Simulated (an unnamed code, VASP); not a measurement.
# CaF2 (Fluorite): VASP beside the unnamed code

Aim: how closely do two programs agree when they are given the same cell, functional and k mesh? The cell comes out of the VASP series on this material, whose earlier steps may have relaxed, scaled or displaced it; both programs get it as it stands.

Calculated with the unnamed code; plane waves, with VASP 6.6.1 beside it; relaxation of cell and atoms at PBEsol with D3(BJ).

## Step 1: Starting point

Symmetry: Fm-3m, No. 225, cubic system. Conventional cell: a = 5.390 Å, b = 5.390 Å, c = 5.390 Å, α = 90.00°, β = 90.00°, γ = 90.00°. Nearest to Ca lie 8 F at 2.33 Å. Nearest to F lie 4 Ca at 2.33 Å. Farther neighbours and most contacts between anions are not listed.

Structure file:

```cif
data_structure
_symmetry_space_group_name_H-M 'Fm-3m'
_symmetry_Int_Tables_number 225
_cell_length_a 5.3901
_cell_length_b 5.3901
_cell_length_c 5.3901
_cell_angle_alpha 90.000
_cell_angle_beta 90.000
_cell_angle_gamma 90.000
_cell_volume 156.60
loop_
_atom_site_label
_atom_site_type_symbol
_atom_site_symmetry_multiplicity
_atom_site_Wyckoff_symbol
_atom_site_fract_x
_atom_site_fract_y
_atom_site_fract_z
_atom_site_occupancy
Ca1 Ca 4 a 0.00000 0.00000 0.00000 1
F1 F 8 c 0.25000 0.25000 0.75000 1
```

## Step 2: VASP: relaxation of cell and atoms, PBEsol with D3(BJ)

The relaxed volume is the usual yardstick between codes: its relative difference is about their pressure difference at one cell divided by the bulk modulus.

Lines of VASP's logs that name or quote its potential files are left out.

INCAR reads:

```
SYSTEM = CaF2
PREC = Accurate
ENCUT = 520
EDIFF = 1E-06
NELM = 100
ISMEAR = 0
SIGMA = 0.03
LREAL = .FALSE.
ALGO = Normal
GGA = PS
IVDW = 12
NBANDS = 18
LORBIT = 11
LWAVE = .FALSE.
LCHARG = .FALSE.
KPAR = 2
IBRION = 2
NSW = 50
ISIF = 3
EDIFFG = -0.01
```

POSCAR reads:

```
CaF2
1.0
    0.0000000000      2.6950643814      2.6950643814
    2.6950643814      0.0000000000      2.6950643814
    2.6950643814      2.6950643814      0.0000000000
Ca F
1 2
Direct
    0.0000000000      0.0000000000      0.0000000000
    0.7500000000      0.7500000000      0.7500000000
    0.2500000000      0.2500000000      0.2500000000
```

KPOINTS reads:

```
Automatic mesh
0
Gamma
8 8 8
0 0 0
```

The projector-augmented-wave data sets are Ca_sv and F (PBE family, release 64).

Command:

```sh
$ mpirun -np 2 vasp_std
```

Numbers of over 12 decimals in the logs are rounded to 6 here.

The log of the run:

```text
[banner, memory and clock lines left out]
running    2 mpi-ranks, on    1 nodes
 distrk:  each k-point on    1 cores,    2 groups
 distr:  one band on    1 cores,    1 groups

 POSCAR found type information on POSCAR CaF
 POSCAR found :  2 types and       3 ions
|                                                                             |
|               ----> ADVICE to this user running VASP <----                  |
|                                                                             |
|     You enforced a specific xc type in the INCAR file but a different       |
|     [... a line on the potential file left out ...]
|     I HOPE YOU KNOW WHAT YOU ARE DOING!                                     |
|                                                                             |

 LDA part: xc-table for (Slater+PW92), standard interpolation
 POSCAR, INCAR and KPOINTS ok, starting setup
 FFT: planning ... GRIDC
 FFT: planning ... GRID_SOFT
 FFT: planning ... GRID
 WAVECAR not read
 entering main loop
       N       E                     dE             d eps       ncg     rms          rms(c)
DAV:   1     0.212962532531E+03    0.21296E+03   -0.13552E+04  1044   0.137E+03
DAV:   2    -0.845926047269E+01   -0.22142E+03   -0.21427E+03  1278   0.363E+02
DAV:   3    -0.186290964503E+02   -0.10170E+02   -0.10141E+02  1130   0.824E+01
DAV:   4    -0.189738454718E+02   -0.34475E+00   -0.34440E+00  1712   0.121E+01
DAV:   5    -0.189764803844E+02   -0.26349E-02   -0.26348E-02  1160   0.118E+00    0.736E+00
DAV:   6    -0.178936751847E+02    0.10828E+01   -0.47502E+00  1080   0.155E+01    0.301E+00
DAV:   7    -0.178815801951E+02    0.12095E-01   -0.13507E-01  1244   0.344E+00    0.164E+00
DAV:   8    -0.178901809097E+02   -0.86007E-02   -0.31615E-02  1280   0.200E+00    0.178E-01
DAV:   9    -0.178931299191E+02   -0.29490E-02   -0.70066E-03  1264   0.598E-01    0.136E-01
DAV:  10    -0.178937816921E+02   -0.65177E-03   -0.13264E-03  1114   0.295E-01    0.158E-02
DAV:  11    -0.178937917006E+02   -0.10008E-04   -0.46512E-05  1428   0.571E-02    0.715E-03
DAV:  12    -0.178937971129E+02   -0.54124E-05   -0.12210E-05  1228   0.272E-02    0.406E-03
DAV:  13    -0.178937968583E+02    0.25468E-06   -0.28188E-06  1162   0.136E-02
   1 F= -.18338552E+02 E0= -.18338552E+02  d E =-.183386E+02
 curvature:   0.00 expect dE= 0.000E+00 dE for cont linesearch  0.000E+00
 trial: gam= 0.00000 g(F)=  0.223E-46 g(S)=  0.105E-05 ort = 0.000E+00 (trialstep = 0.100E+01)
 search vector abs. value=  0.105E-05
 reached required accuracy - stopping structural energy minimisation
```

OUTCAR, selected parts (step 2):

```text
ion  position               nearest neighbor table
   1  0.000  0.000  0.000-   2 2.33   2 2.33   2 2.33   2 2.33   3 2.33   3 2.33   3 2.33   3 2.33

  LATTYP: Found a face centered cubic cell.
 ALAT       =     5.3901287628

 Subroutine GETGRP returns: Found 48 space group operations
 (whereof 48 operations were pure point group operations)

The static configuration has the point symmetry O_h .

 Found     29 irreducible k-points:

   k-points           NKPTS =     29   k-points in BZ     NKDIM =     29   number of bands    NBANDS=     18

   dimension x,y,z NGX =    28 NGY =   28 NGZ =   28
   dimension x,y,z NGXF=    56 NGYF=   56 NGZF=   56

   ENCUT  =  520.0 eV  38.22 Ry    6.18 a.u.   7.09  7.09  7.09*2*pi/ulx,y,z

   NELECT =      24.0000    total number of electrons

 k-points in reciprocal lattice and weights: Automatic mesh
   0.00000000  0.00000000  0.00000000       0.002
   0.12500000  0.00000000  0.00000000       0.016
   0.25000000  0.00000000  0.00000000       0.016
   0.37500000  0.00000000  0.00000000       0.016
   0.50000000  0.00000000  0.00000000       0.008
   0.12500000  0.12500000  0.00000000       0.012
   0.25000000  0.12500000  0.00000000       0.047
   0.37500000  0.12500000  0.00000000       0.047
   0.50000000  0.12500000  0.00000000       0.047
[...]
-0.37500000  0.50000000  0.12500000       0.023
  -0.25000000  0.50000000  0.25000000       0.012

 average (electrostatic) potential at core
       1 -45.2208       2 -76.5963       3 -76.5963

 E-fermi :  -0.6578

 k-point     1 :       0.0000    0.0000    0.0000
  band No.  band energies     occupation
    ...
      8      -3.1426      2.00000
      9      -3.1426      2.00000
     10      -1.1322      2.00000
     11      -1.1322      2.00000
     12      -1.1322      2.00000
     13       6.4554      0.00000
     14       8.4002      0.00000
     15       8.4002      0.00000
     16      10.6728      0.00000
     17      10.6728      0.00000
    ...

 k-point     2 :       0.1250    0.0000    0.0000
  band No.  band energies     occupation
    ...
      8      -3.0661      2.00000
      9      -2.9992      2.00000
     10      -1.3267      2.00000
     11      -1.2091      2.00000
     12      -1.2091      2.00000
     13       6.8673      0.00000
     14       8.4386      0.00000
     15       8.4386      0.00000
     16      10.5105      0.00000
     17      10.6274      0.00000
    ...

 k-point     3 :       0.2500    0.0000    0.0000
  band No.  band energies     occupation
    ...
      8      -2.8666      2.00000
      9      -2.6600      2.00000
     10      -1.7327      2.00000
     11      -1.4030      2.00000
     12      -1.4030      2.00000
     13       7.7873      0.00000
     14       8.5284      0.00000
     15       8.5284      0.00000
     16      10.2469      0.00000
     17      10.5179      0.00000
    ...

 Edisp (eV)   -0.44476

  Total       0.00466     0.00466     0.00466    -0.00000     0.00000    -0.00000
  in kB       0.19069     0.19069     0.19069    -0.00000     0.00000    -0.00000
  external pressure =        0.19 kB  Pullay stress =        0.00 kB

  energy-cutoff  :      520.00
  volume of cell :       39.15
      direct lattice vectors                 reciprocal lattice vectors
     0.000000000  2.695064381  2.695064381    -0.185524325  0.185524325  0.185524325
     2.695064381  0.000000000  2.695064381     0.185524325 -0.185524325  0.185524325
     2.695064381  2.695064381  0.000000000     0.185524325  0.185524325 -0.185524325

 POSITION                                       TOTAL-FORCE (eV/Angst)
 -----------------------------------------------------------------------------------
      0.00000      0.00000      0.00000         0.000000      0.000000      0.000000
      4.04260      4.04260      4.04260        -0.000000     -0.000000     -0.000000
      1.34753      1.34753      1.34753         0.000000      0.000000      0.000000
 -----------------------------------------------------------------------------------
    total drift:                                0.000000      0.000000      0.000000

  FREE ENERGIE OF THE ION-ELECTRON SYSTEM (eV)
  ---------------------------------------------------
  free  energy   TOTEN  =       -18.3385522267 eV

  energy  without entropy=      -18.3385522267  energy(sigma->0) =      -18.33855223

 reached required accuracy - stopping structural energy minimisation

 total charge
# of ion       s       p       d       tot
------------------------------------------
    1        2.024   5.874   0.239   8.136
    2        1.732   4.383   0.000   6.114
    3        1.732   4.383   0.000   6.114
--------------------------------------------------
tot          5.487  14.639   0.239  20.365

[... 3 further parts left out ...]
```

CONTCAR:

```
CaF2
   1.00000000000000
     0.0000000000000000    2.6950643813999999    2.6950643813999999
     2.6950643813999999    0.0000000000000000    2.6950643813999999
     2.6950643813999999    2.6950643813999999    0.0000000000000000
  Ca              F
     1     2
Direct
     0.0000000000000000    0.0000000000000000    0.0000000000000000
     0.7500000000000000    0.7500000000000000    0.7500000000000000
     0.2500000000000000    0.2500000000000000    0.2500000000000000
```

The gap is read on the k-mesh alone, so it is an upper bound where the band edges lie off the mesh.

## Step 3: unnamed code: relaxation of cell and atoms, PBEsol with D3(BJ)

The unnamed code runs on its default PAW (the set named soft_2) files.

The same cell, functional, mesh and smearing now go to the unnamed code, which takes its cutoff from its data sets.

input.yaml reads:

```yaml
crystal:
  lattice:
    - [0.0, 2.6950643814, 2.6950643814]
    - [2.6950643814, 0.0, 2.6950643814]
    - [2.6950643814, 2.6950643814, 0.0]
  atoms:
    - { symbol: Ca, position: [0.0, 0.0, 0.0] }
    - { symbol: F, position: [0.75, 0.75, 0.75] }
    - { symbol: F, position: [0.25, 0.25, 0.25] }
hamiltonian:
  xc: pbesol
  pseudopotentials: { kind: paw }
  dispersion: d3bj
kpoints:
  mp_grid: { grid: [8, 8, 8] }
scf:
  occupations: { method: gaussian, width: 0.03 }
relax:
  f_tol: 0.01
  max_steps: 60
  cell: { stress_tol: 0.05 }
output:
  forces: true
  stress: true
  write_density: true
  write_potential: true
  elf: true
  volumetric_format: npy
```

Command:

```sh
$ dft run input.yaml --threads 4 --pin off --max-ram 9216MiB --backend cpu --events-out ev --progress --plain --runs-dir out
```

The log of the run:

```text
Engine: dft, aarch64-unknown-linux-gnu
Pseudopotentials: kind: paw
Pseudopotential: Ca, paw, valence charge 10, recommended cutoff 420 eV (normal), Ca.paw
Pseudopotential: F, paw, valence charge 7, recommended cutoff 420 eV (normal), F.paw
Functional definition: PBEsol
  exchange = pbesol_x
  correlation = pbesol_c
Crystal: 3 atoms, lattice volume = 39.151 Å³
Basis set: ecut = 420 eV, 749 PW (Γ), exchange–correlation on 54×54×54 points (8 copies of the dense FFT grid, shifted against one another)
Bands: 16, of which v1, the nominal top of the filled ones, is band 12 counted from 1 (11 counted from 0)
Symmetry: 48 space group operations
Space group: Fm-3m (ITA 225), of the structure as read, at distance tolerance 3.4e-5 Å
k-points: 29 of 512
Non-local potential: Ca, projectors of the file, l = 0: 3, l = 1: 2, l = 2: 2
Non-local potential: F, projectors of the file, l = 0: 2, l = 1: 2, l = 2: 1
PAW form: soft (Blöchl's): semilocal exchange-correlation on the pseudo side does not see the compensation charge
PAW frozen core: Ca, regenerated for the run's functional, and the local potential with it (the file was generated under x = pbe(κ = 0.804, μ = 0.219515), c = pbe(β = 0.066725))
PAW frozen core: F, regenerated for the run's functional, and the local potential with it (the file was generated under x = pbe(κ = 0.804, μ = 0.219515), c = pbe(β = 0.066725))
PAW one-centre angular grid: Ca, 110 points (default); XC on 64 Gauss nodes
PAW one-centre angular grid: F, 110 points (default); XC on 64 Gauss nodes
Initial density: superposition of atomic densities (neutral atoms: chi_scale 0, normalization atom), corrected by the library's trained network
Initial wavefunctions: pseudopotential atomic-orbital guess
Functional: x = pbesol(κ = 0.804, μ = 0.123457), c = pbesol(β = 0.046)
SCF iter   1: F=—  HF=-3401.343967 eV  |F-HF|=—  |Δ(HF+E_count)|=         —  Δρ=1.37e-2  dr2=4.54e-2  ethr=1.77e-3  ⟨swp⟩=6.6  Hψ=2874  notcnv=0
preconditioner: auto → none  [insulator: Δε(μ)=7.186 eV  Ē_g=18.421 eV  σ=0.030 eV  W_gap=1.00  n_scr=14 (ndim 8)  ℏωp=27.8 eV  f_vac=0.110  D(μ)=0.00/eV (n_scr^D=0)  ε∞_Penn≈3.3]
SCF iter   2: F=—  HF=-3401.331116 eV  |F-HF|=—  |Δ(HF+E_count)|=   1.29e-2  Δρ=5.66e-3  dr2=6.73e-3  ethr=1.89e-4  ⟨swp⟩=2.1  Hψ=1126  notcnv=0
SCF iter   3: F=—  HF=-3401.329065 eV  |F-HF|=—  |Δ(HF+E_count)|=   2.05e-3  Δρ=8.06e-4  dr2=1.78e-4  ethr=2.80e-5  ⟨swp⟩=2.0  Hψ=796  notcnv=0
SCF iter   4: F=—  HF=-3401.329091 eV  |F-HF|=—  |Δ(HF+E_count)|=   2.58e-5  Δρ=2.76e-4  dr2=8.63e-6  ethr=7.40e-7  ⟨swp⟩=3.0  Hψ=811  notcnv=0
SCF iter   5: F=—  HF=-3401.328988 eV  |F-HF|=—  |Δ(HF+E_count)|=   1.03e-4  Δρ=4.32e-5  dr2=5.55e-7  ethr=3.60e-8  ⟨swp⟩=3.0  Hψ=812  notcnv=0
SCF iter   6: F=-3401.328988 eV  HF=-3401.328988 eV  |F-HF|=5.94e-9  |Δ(HF+E_count)|=   1.07e-7  Δρ=5.82e-6  dr2=8.43e-9  ethr=4.17e-10  ⟨swp⟩=7.9  Hψ=2759  notcnv=0
SCF 1 converged in 6 iterations: F = -3401.328988 eV  dr2 = 8.43e-9
  greatest PAW one-centre occupation: 0.996 electrons in one spin orbital (limit 2), on the Ca atom at site 0 (counted from 0), in its partial waves of l = 0
relax step   1: F+E_penalty+E_count = -3401.32898839 eV  Δ(F+E_penalty+E_count) = +0.000e0 eV  max|allowed force component| = 6.939e-18 eV/Å  Δτ_max = 0.0000 Å  P = -0.370 GPa  Ω = 39.151 Å³  (6 SCF iters, dr2 threshold 1.00e-7 eV, accepted)
[...]
relax step   2: F+E_penalty+E_count = -3401.32966316 eV  Δ(F+E_penalty+E_count) = -6.748e-4 eV  max|allowed force component| = 1.927e-17 eV/Å  Δτ_max = 0.0000 Å  P = -0.056 GPa  Ω = 39.026 Å³  energy of the carried Pulay correction = +5.087e-4 eV  (4 SCF iters, dr2 threshold 3.00e-7 eV, accepted)
[...]
relax step   3: F+E_penalty+E_count = -3401.32975817 eV  Δ(F+E_penalty+E_count) = -9.501e-5 eV  max|allowed force component| = 2.005e-17 eV/Å  Δτ_max = 0.0000 Å  P = -0.000 GPa  Ω = 39.004 Å³  energy of the carried Pulay correction = +5.997e-4 eV  (4 SCF iters, dr2 threshold 7.93e-9 eV, accepted)
[...]
relax step   4: F+E_penalty+E_count = -3401.32935756 eV  Δ(F+E_penalty+E_count) = +4.006e-4 eV  max|allowed force component| = 3.007e-17 eV/Å  Δτ_max = 0.0000 Å  P = -0.031 GPa  Ω = 39.004 Å³  stress off target by 3.09e-2 GPa  SCF on the basis re-selected at this cell (its energy is not comparable with the rows above)  (5 SCF iters)
basis re-selected at this cell: Δ(F+E_penalty+E_count) = +4.006e-4 eV, ΔP = -0.031 GPa vs the last step (what re-selecting the basis moved, of the pressure what is left beyond the Pulay correction that the steps carried, after the strain that the cell walked since its last selection, with what the two solves' SCF thresholds leave and, on support functions, any second-order correction that the steps lacked; it is no m [...]
SCF converged after 5 iterations
Free energy (F): -3401.329358 eV
Harris-Foulkes:  -3401.329358 eV  (|F-HF|=1.05e-11)
Internal energy: -3401.329358 eV  (E = F + TS)
E sigma→0 (E₀):  -3401.329358 eV
Fermi energy:    7.323889 eV
--- Per-component energies (eV) ---
  E_band       = -176.972075
  E_kinetic    = 693.439996
  E_local      = -1749.930868  (includes V_loc(G=0)·N_el)
  E_nonlocal   = 212.055929
  E_hartree    = 619.982094
  E_xc         = -295.016166
  E_vxc        = -375.723669  (∫ρ·V_xc dr)
  E_paw        = -1224.381733  (= ΣΔE_a)
  E_vpaw       = -196.781650  (= ΣTr[D̂ρ^β])
  E_aug_tail   = 0.004022  (compensation charges beyond the density's cutoff)
  E_ewald      = -1657.239694
  E_disp       = -0.446617  (pairwise vdW)
  E_core_change = 0.203680  (= ΣΔE_core)
  E_smearing   = -0.000000  (= −TS)
  E_closure    = 0.000000  (closes the sum)
  Σ components = -3401.329358   (vs F -3401.329358, Δ=0.00e0)
--- Forces (eV/Å), atoms counted from 1 ---
  atom   1  Ca    -0.00000000     0.00000000     0.00000000
  atom   2  F      0.00000000     0.00000000     0.00000000
  atom   3  F     -0.00000000    -0.00000000    -0.00000000
  max |Σ_I F_I| component: 1.16e-17 eV/Å
--- Stress (GPa, compression-positive) ---
       -0.030883      -0.000000      -0.000000
       -0.000000      -0.030883      -0.000000
       -0.000000      -0.000000      -0.030883
  P = ⅓ Tr σ = -0.0309 GPa (-0.309 kbar)
--- Band table (eV; the first three rows and the last of 29) ---
  k-point 0: bands = [... 8 lower, 1.3598, 3.3746, 3.3746, 3.3746, 11.0081, 12.9314, 12.9314, 15.2137]
  k-point 1: bands = [... 8 lower, 1.5025, 3.1805, 3.2980, 3.2980, 11.4199, 12.9699, 12.9699, 15.0501]
  k-point 2: bands = [... 8 lower, 1.8423, 2.7748, 3.1035, 3.1035, 12.3377, 13.0600, 13.0600, 14.7872]
  k-point 28: bands = [... 8 lower, 2.5390, 2.5390, 3.3356, 3.5417, 12.1298, 13.5801, 13.8050, 13.8050]
--- Relaxed structure (3 steps of the walk, 3 accepted, 1 SCFs on fresh bases) ---
  F+E_penalty+E_count = -3401.32935756 eV   max|allowed force component| = 3.007e-17 eV/Å   (the final SCF, on the basis selected at the relaxed cell)
  cell:  # Å, volume = 39.0040 Å³
    - [0, 2.691698, 2.691698]
    - [2.691698, 0, 2.691698]
    - [2.691698, 2.691698, 0]
  atoms:
    - { symbol: Ca, position: [0, 0, 0] }
    - { symbol: F, position: [0.75, 0.75, 0.75] }
    - { symbol: F, position: [0.25, 0.25, 0.25] }
```

Run time: 2 s. Hardware: 4 threads of Arm Neoverse V1, shared host; peak memory 0.31 GiB.

## Step 4: Side by side

Known differences besides the PAW data sets themselves: both relaxations stop at a tolerance, which leaves soft axes loose, and VASP keeps its plane-wave basis; the cutoff is 420 eV in the unnamed code and 520 eV in VASP; the unnamed code makes its cores anew for this functional, VASP keeps those of its PBE data sets; VASP leaves aspherical gradient terms in its spheres out (LASPH is not set), the unnamed code keeps them; the unnamed code adds a Pulay correction to the stress that steers its cell, VASP none. Total energies have different zeros and are not compared.

Both answers:

| quantity | unnamed code | VASP | difference |
| --- | --- | --- | --- |
| volume (Å³) | 39.00 | 39.15 | -0.37 % |
| edge a after relaxation, in the typed setting (Å) | 3.807 | 3.811 | -0.13 % |

The walks stopped with -0.03 GPa left in the unnamed code and 0.02 GPa in VASP; each walk ends within a tolerance, so the volume difference is uncertain by about these residues over the bulk modulus, most in soft cells.

## Step 5: Outcome

| Quantity | Value |
| --- | --- |
| difference in volume (relaxation of cell and atoms, PBEsol with D3(BJ)) | -0.37 % |

The difference in volume is -0.37 % (relaxation of cell and atoms, PBEsol with D3(BJ)), within the 1.2 % picked in this series as the mark of a large difference, as far as the stopping tolerances let one tell. Differences of this kind measure data sets and numerical settings, not the functional's error against experiment.

[Lines on the potential files, build, host, timing and source positions are cut from VASP's logs without a mark.]

[Logs are printed without paths, hosts, clocks, repeated set-up lines and the standing remarks that a program may print on its own settings, such as how far it seeks lower states.]

[Hosts, paths, dates, database ids (printed as entryN), source tags and the programs' standing remarks are cut or masked in the printed files.]
